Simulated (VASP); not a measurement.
# LaFeSi2 (Cmcm) in VASP: single point with PBEsol

Aim: the single point of LaFeSi2 with PBEsol.

Program: VASP 6.6.1. These are calculated values, not measurements. Logs are shortened: lines on timing, memory, paths and dates and some standing lists are left out, and cuts for length are marked.

## Step 1: The cell of the first run

Symmetry: Cmcm, No. 63, orthorhombic system. Conventional cell: a = 4.116 Å, b = 16.936 Å, c = 4.018 Å, α = 90.00°, β = 90.00°, γ = 90.00°. Within 3.0 Å of Fe (site symmetry m2m) lie 4 Si at 2.25 to 2.29 Å and 4 Fe at 2.88 Å. La (site symmetry m2m) has 11 Si at 3.11 to 3.41 Å and 4 Fe at 3.13 to 3.16 Å and 6 La at 4.02 to 4.18 Å within 4.2 Å. Within 3.0 Å of Si (site symmetry m2m) lie 4 Fe at 2.25 to 2.29 Å and 1 Si at 2.58 Å. Si (site symmetry m2m) has 3 Si at 2.39 to 2.58 Å and 6 La at 3.11 to 3.22 Å within 3.3 Å.

## Step 2: Single point, PBEsol

The input, INCAR:

```
PREC     = Accurate       # precision mode
ENCUT    = 520            # plane-wave cutoff, eV
EDIFF    = 1E-7           # SCF threshold, eV
ISMEAR   = 0              # smearing method
SIGMA    = 0.05           # smearing width, eV
LREAL    = False          # projectors in reciprocal space
LASPH    = True           # aspherical terms in the spheres
NELM     = 80             # most SCF steps
ALGO     = Normal         # electronic algorithm
ISIF     = 2              # what is computed and relaxed
LWAVE    = False          # write WAVECAR
LCHARG   = True           # write CHGCAR
GGA      = PS             # functional
LELF     = True           # ELF
LVHAR    = True         
NBANDS   = 37             # bands
```

The input, KPOINTS:

```
regular mesh
0
Gamma
  8 8 8
```

The input, POSCAR:

```
LaFeSi2
1.0
    2.0580422274     -8.4678496944      0.0000000000
    2.0580422274      8.4678496944      0.0000000000
    0.0000000000      0.0000000000      4.0181324492
Fe La Si
2 2 4
Direct
    0.2500793051      0.7499206949      0.7500000000
    0.7499206949      0.2500793051      0.2500000000
    0.8916898062      0.1083101938      0.7500000000
    0.1083101938      0.8916898062      0.2500000000
    0.6903323742      0.3096676258      0.7500000000
    0.3096676258      0.6903323742      0.2500000000
    0.5379821144      0.4620178856      0.7500000000
    0.4620178856      0.5379821144      0.2500000000
```

Potentials or basis: VASP PAW PBE potentials, release 64 (Fe, La, Si).

Launch:

```
> cat potpaw_PBE.64/Fe/POTCAR potpaw_PBE.64/La/POTCAR potpaw_PBE.64/Si/POTCAR > POTCAR
> mpirun -np 1 vasp_std > vasp.out
```

OUTCAR:

```text
PREC = Accurate
   ENCUT = 520
   EDIFF = 1E-7
   ISMEAR = 0
   LREAL = False
   LASPH = True
   NELM = 80
   ISIF = 2
   GGA = PS

 ion  position               nearest neighbor table
   1  0.250  0.750  0.750-   6 2.25   6 2.25   5 2.29   5 2.29   2 2.88   2 2.88   2 2.88   2 2.88
                             4 3.13   4 3.13   3 3.16   3 3.16
   2  0.750  0.250  0.250-   5 2.25   5 2.25   6 2.29   6 2.29   1 2.88   1 2.88   1 2.88   1 2.88
                             3 3.13   3 3.13   4 3.16   4 3.16
   3  0.892  0.108  0.750-   8 3.11   8 3.11   8 3.11   8 3.11   2 3.13   2 3.13   1 3.16   1 3.16
                             6 3.19   6 3.19   6 3.19   6 3.19   7 3.22   7 3.22   5 3.41
   4  0.108  0.892  0.250-   7 3.11   7 3.11   7 3.11   7 3.11   1 3.13   1 3.13   2 3.16   2 3.16
                             5 3.19   5 3.19   5 3.19   5 3.19   8 3.22   8 3.22   6 3.41
   5  0.690  0.310  0.750-   2 2.25   2 2.25   1 2.29   1 2.29   7 2.58   4 3.19   4 3.19   4 3.19
                             4 3.19   3 3.41
   6  0.310  0.690  0.250-   1 2.25   1 2.25   2 2.29   2 2.29   8 2.58   3 3.19   3 3.19   3 3.19
                             3 3.19   4 3.41
   7  0.538  0.462  0.750-   8 2.39   8 2.39   5 2.58   4 3.11   4 3.11   4 3.11   4 3.11   3 3.22
                             3 3.22
   8  0.462  0.538  0.250-   7 2.39   7 2.39   6 2.58   3 3.11   3 3.11   3 3.11   3 3.11   4 3.22
                             4 3.22

  LATTYP: Found a base centered orthorhombic cell.
 ALAT       =     4.1160844548
 B/A-ratio  =     4.1145169820
 C/A-ratio  =     0.9762026249

  Lattice vectors:

 A1 = (   2.0580422274,  -8.4678496944,   0.0000000000)
 A2 = (   2.0580422274,   8.4678496944,   0.0000000000)
 A3 = (   0.0000000000,   0.0000000000,   4.0181324492)

Analysis of symmetry for initial positions (statically):
=====================================================================
 Subroutine PRICEL returns:
 Original cell was already a primitive cell.

 Routine SETGRP: Setting up the symmetry group for a
 base centered orthorhombic supercell.

 Subroutine GETGRP returns: Found  8 space group operations
 (whereof  4 operations were pure point group operations)
 out of a pool of  8 trial point group operations.

The static configuration has the point symmetry C_2h.
 The point group associated with its full space group is D_2h.

Analysis of symmetry for dynamics (positions and initial velocities):
=====================================================================
 Subroutine PRICEL returns:
 Original cell was already a primitive cell.

 Routine SETGRP: Setting up the symmetry group for a
 base centered orthorhombic supercell.

 Subroutine GETGRP returns: Found  8 space group operations
 (whereof  4 operations were pure point group operations)
 out of a pool of  8 trial point group operations.

The dynamic configuration has the point symmetry C_2h.
 The point group associated with its full space group is D_2h.

 Subroutine INISYM returns: Found  8 space group operations
 (whereof  4 operations are pure point group operations),
 and found     1 'primitive' translations

----------------------------------------------------------------------------------------

                                     Primitive cell

  volume of cell :     140.0495

  direct lattice vectors                    reciprocal lattice vectors
     2.058042227 -8.467849694  0.000000000     0.242949340 -0.059046868  0.000000000
     2.058042227  8.467849694  0.000000000     0.242949340  0.059046868  0.000000000
     0.000000000  0.000000000  4.018132449     0.000000000  0.000000000  0.248871836

  length of vectors
     8.714356904  8.714356904  4.018132449     0.250021827  0.250021827  0.248871836

  position of ions in fractional coordinates (direct lattice)
     0.250079305  0.749920695  0.750000000
     0.749920695  0.250079305  0.250000000
     0.891689806  0.108310194  0.750000000
     0.108310194  0.891689806  0.250000000
     0.690332374  0.309667626  0.750000000
     0.309667626  0.690332374  0.250000000
     0.537982114  0.462017886  0.750000000
     0.462017886  0.537982114  0.250000000

  ion indices of the primitive-cell ions
   primitive index   ion index
                 1           1
                 2           2
                 3           3
                 4           4
                 5           5
                 6           6
                 7           7
                 8           8

----------------------------------------------------------------------------------------

 KPOINTS: regular mesh

Automatic generation of k-mesh.
 Grid dimensions read from file:
 generate k-points for:    8    8    8

 Generating k-lattice:

  Cartesian coordinates                     Fractional coordinates (reciprocal lattice)
     0.030368667 -0.007380858  0.000000000     0.125000000 -0.000000000  0.000000000
     0.030368667  0.007380858  0.000000000    -0.000000000  0.125000000  0.000000000
     0.000000000  0.000000000  0.031108980     0.000000000  0.000000000  0.125000000

  Length of vectors
     0.031252728  0.031252728  0.031108980

  Shift w.r.t. Gamma in fractional coordinates (k-lattice)
     0.000000000  0.000000000  0.000000000

 Subroutine IBZKPT returns following result:
 ===========================================

 Found    105 irreducible k-points:

 Following reciprocal coordinates:
            Coordinates               Weight
  0.000000  0.000000  0.000000      1.000000
  0.125000  0.000000  0.000000      4.000000
  0.250000  0.000000  0.000000      4.000000
  0.375000  0.000000  0.000000      4.000000
  0.500000  0.000000  0.000000      2.000000
  0.125000  0.125000  0.000000      2.000000
[... 16 lines left out ...]
  0.125000  0.000000  0.125000      8.000000
  0.250000  0.000000  0.125000      8.000000
 [... further k-points ...]
   k-points           NKPTS =    105   k-points in BZ     NKDIM =    105   number of bands    NBANDS=     37
   number of dos      NEDOS =    301   number of ions     NIONS =      8
   total plane-waves  NPLWV = 147000
   dimension x,y,z NGX =    70 NGY =   70 NGZ =   30
   dimension x,y,z NGXF=   140 NGYF=  140 NGZF=   60
   ions per type =               2   2   4
   NGX,Y,Z   is equivalent  to a cutoff of  13.35, 13.35, 12.41 a.u.
   NGXF,Y,Z  is equivalent  to a cutoff of  26.71, 26.71, 24.82 a.u.
 SYSTEM =  unknown system
   PREC   = accura    normal or accurate (medium, high low for compatibility)
   ISTART =      0    job   : 0-new  1-cont  2-samecut
   ICHARG =      2    charge: 1-file 2-atom 10-const
   ISPIN  =      1    spin polarized calculation?
   LNONCOLLINEAR =      F non collinear calculations
   LSORBIT =      F    spin-orbit coupling
   LASPH  =      T    aspherical Exc in radial PAW
   ENCUT  =  520.0 eV  38.22 Ry    6.18 a.u.  16.20 16.20  7.47*2*pi/ulx,y,z
   NELM   =     80;   NELMIN=  2; NELMDL= -5     # of ELM steps
   EDIFF  = 0.1E-06   stopping-criterion for ELM
   LREAL  =      F    real-space projection
   EDIFFG = 0.1E-05   stopping-criterion for IOM
   NSW    =      0    number of steps for IOM
   IBRION =     -1    ionic relax: 0-MD 1-quasi-New 2-CG
   NFREE  =      0    steps in history (QN), initial steepest desc. (CG)
   ISIF   =      2    stress and relaxation
   ISYM   =      2    0-nonsym 1-usesym 2-fastsym
   POTIM  = 0.5000    time-step for ionic-motion
   TEBEG  =    0.0;   TEEND  =   0.0 temperature during run
   PSTRESS=    0.0 pullay stress
   NELECT =      54.0000    total number of electrons
   NUPDOWN=      -1.0000    fix difference up-down
   EMIN   =  10.00;   EMAX   =-10.00  energy-range for DOS
   EFERMI =   0.00;   METHOD = LEGACY
   ISMEAR =     0;   SIGMA  =   0.05  broadening in eV -4-tet -1-fermi 0-gaus
   EFERMI_NEDOS =   21; number of points for ismear=-14 and -15
   IALGO  =     38    algorithm
   IMIX   =      4    mixing-type and parameters
     AMIX     =   0.40;   BMIX     =  1.00
     AMIX_MAG =   1.60;   BMIX_MAG =  1.00
  volume/ion in A,a.u.               =      17.51       118.14
  Fermi-wavevector in a.u.,A,eV,Ry     =   1.191550  2.251703 19.317428  1.419791
  Thomas-Fermi vector in A             =   2.327609
   LORBIT       =      0    0 simple, 1 ext, 2 COOP (PROOUT), +10 PAW based schemes
   GGA     = PS    functional components
   LHFCALC =     F    Hartree Fock is set to
   AEXX    =    0.0000 exact exchange contribution
   IVDW    =     0    specifies the selected vdW correction
   LEPSILON=     F    determine dielectric tensor
   LRPA    =     F    only Hartree local field effects (RPA)
 non-spin polarized calculation
 Gauss-broadening in eV      SIGMA  =   0.05
  energy-cutoff  :      520.00
  volume of cell :      140.05
 maximum number of plane-waves:      3808
 NGX is ok and might be reduce to    70
   NGX = 33   NGY = 33   NGZ = 15

 number of electron      54.0000002 magnetization

 Free energy of the ion-electron system (eV)
  ---------------------------------------------------
  ext. energy  EPLUGINS =         0.00000000
  ---------------------------------------------------
  free energy    TOTEN  =       -57.29713089 eV

  energy without entropy =      -57.29224445  energy(sigma->0) =      -57.29468767

 E-fermi :   8.7888     XC(G=0): -11.2565

 val. band max:        8.7833442170   @ k =   0.3750   0.1250   0.1250
 cond. band min:       8.7938023117   @ k =   0.3750   0.1250   0.0000
 fundamental gap:      0.0104580947
 Fermi energy:         8.7887578351

 k-point     1 :       0.0000    0.0000    0.0000
  band No.  band energies     occupation
      1     -23.0429      2.00000
      2     -23.0181      2.00000
      3      -7.2656      2.00000
      4      -6.8585      2.00000
      5      -6.8014      2.00000
      6      -6.7968      2.00000
[... 29 lines left out ...]
     36      11.5001      0.00000
     37      11.7200      0.00000

 k-point     2 :       0.1250    0.0000    0.0000
  band No.  band energies     occupation
      1     -23.0384      2.00000
      2     -23.0141      2.00000
      3      -7.2380      2.00000
      4      -6.9707      2.00000
      5      -6.8896      2.00000
      6      -6.7916      2.00000
[... 29 lines left out ...]
     36      11.6053      0.00000
     37      11.6752      0.00000

 k-point     3 :       0.2500    0.0000    0.0000
  band No.  band energies     occupation
      1     -23.0273      2.00000
      2     -23.0043      2.00000
      3      -7.2470      2.00000
      4      -7.1426      2.00000
      5      -7.0892      2.00000
      6      -6.7791      2.00000
[... 29 lines left out ...]
     36      11.5792      0.00000
     37      11.6551      0.00000

 k-point     4 :       0.3750    0.0000    0.0000
  band No.  band energies     occupation
      1     -23.0162      2.00000
      2     -22.9946      2.00000
      3      -7.4581      2.00000
      4      -7.2842      2.00000
      5      -7.0737      2.00000
      6      -6.7673      2.00000
[... 29 lines left out ...]
     36      11.5462      0.00000
     37      11.6723      0.00000
[... 683 lines left out ...]
      1     -23.0368      2.00000
      2     -23.0138      2.00000
      3      -7.2356      2.00000
      4      -6.8542      2.00000
      5      -6.8452      2.00000
      6      -6.7924      2.00000
[... 29 lines left out ...]
     36      11.5605      0.00000
     37      11.7800      0.00000

 k-point    23 :       0.1250    0.0000    0.1250
  band No.  band energies     occupation
      1     -23.0323      2.00000
      2     -23.0098      2.00000
      3      -7.2100      2.00000
      4      -6.9564      2.00000
      5      -6.8814      2.00000
      6      -6.8413      2.00000
[... 29 lines left out ...]
     36      11.4683      0.00000
     37      11.7040      0.00000

 k-point    24 :       0.2500    0.0000    0.1250
  band No.  band energies     occupation
      1     -23.0214      2.00000
      2     -23.0001      2.00000
      3      -7.2236      2.00000
      4      -7.1177      2.00000
      5      -7.0737      2.00000
      6      -6.8193      2.00000
[... 29 lines left out ...]
     36      11.5371      0.00000
     37      11.6324      0.00000

 [... further k-points ...]

------------------------ aborting loop because EDIFF is reached ----------------------------------------

  FORCE on cell =-STRESS in cart. coord.  units (eV):
  Direction    XX          YY          ZZ          XY          YZ          ZX
  --------------------------------------------------------------------------------------
  -------------------------------------------------------------------------------------
  Total        0.1202231     -0.0241032      0.1471176      0.0000000      0.0000000      0.0000000
  in kB        1.3753614     -0.2757430      1.6830363      0.0000000      0.0000000      0.0000000
  external PRESSURE =       0.9275516 kB  Pullay stress =       0.0000000 kB

 VOLUME and BASIS-vectors are now :
 -----------------------------------------------------------------------------
  energy-cutoff  :      520.00
  volume of cell :      140.05
      direct lattice vectors                 reciprocal lattice vectors
     2.058042227 -8.467849694  0.000000000     0.242949340 -0.059046868  0.000000000
     2.058042227  8.467849694  0.000000000     0.242949340  0.059046868  0.000000000
     0.000000000  0.000000000  4.018132449     0.000000000  0.000000000  0.248871836

 POSITION                                       TOTAL-FORCE (eV/Angst)
 -----------------------------------------------------------------------------------
      2.05804      4.23258      3.01360         0.000000      0.000282     -0.000000
      2.05804     -4.23258      1.00453         0.000000     -0.000282      0.000000
      2.05804     -6.63354      3.01360         0.000000      0.004248     -0.000000
      2.05804      6.63354      1.00453         0.000000     -0.004248      0.000000
      2.05804     -3.22341      3.01360         0.000000      0.023294      0.000000
      2.05804      3.22341      1.00453         0.000000     -0.023294      0.000000
      2.05804     -0.64325      3.01360         0.000000     -0.006939      0.000000
      2.05804      0.64325      1.00453         0.000000      0.006939      0.000000
 -----------------------------------------------------------------------------------
    total drift:                               -0.000000     -0.000000      0.000000

  FREE ENERGIE OF THE ION-ELECTRON SYSTEM (eV)
  ---------------------------------------------------
  free  energy   TOTEN  =       -57.2971308878 eV

  energy  without entropy=      -57.2922444517  energy(sigma->0) =      -57.29468767
```

Run time: 14 min. Hardware: 1 thread of Intel Xeon 6975P-C (Granite Rapids), shared host; peak memory 0.78 GiB.

Results:

```
Free energy            : -57.2971 eV
Pressure               : 0.1 GPa
Largest force          : 0.023 eV/Å
Band gap on the k mesh : zero (bands 27 and 28 overlap by 1.13 eV)
```

Forces on the atoms (eV/Å):
```
Fe   0.000  0.000  0.000
Fe   0.000  0.000  0.000
La   0.000  0.004  0.000
La   0.000 -0.004  0.000
Si   0.000  0.023  0.000
Si   0.000 -0.023  0.000
Si   0.000 -0.007  0.000
Si   0.000  0.007  0.000
```

Caveat: the PAW data sets were made with another functional, which shifts forces and pressure a little; spin-orbit coupling is left out, which moves the levels of the heavy elements; the run has no spin polarisation. Spin polarisation is off, so any magnetic state and its effect on volume and gap are missing.
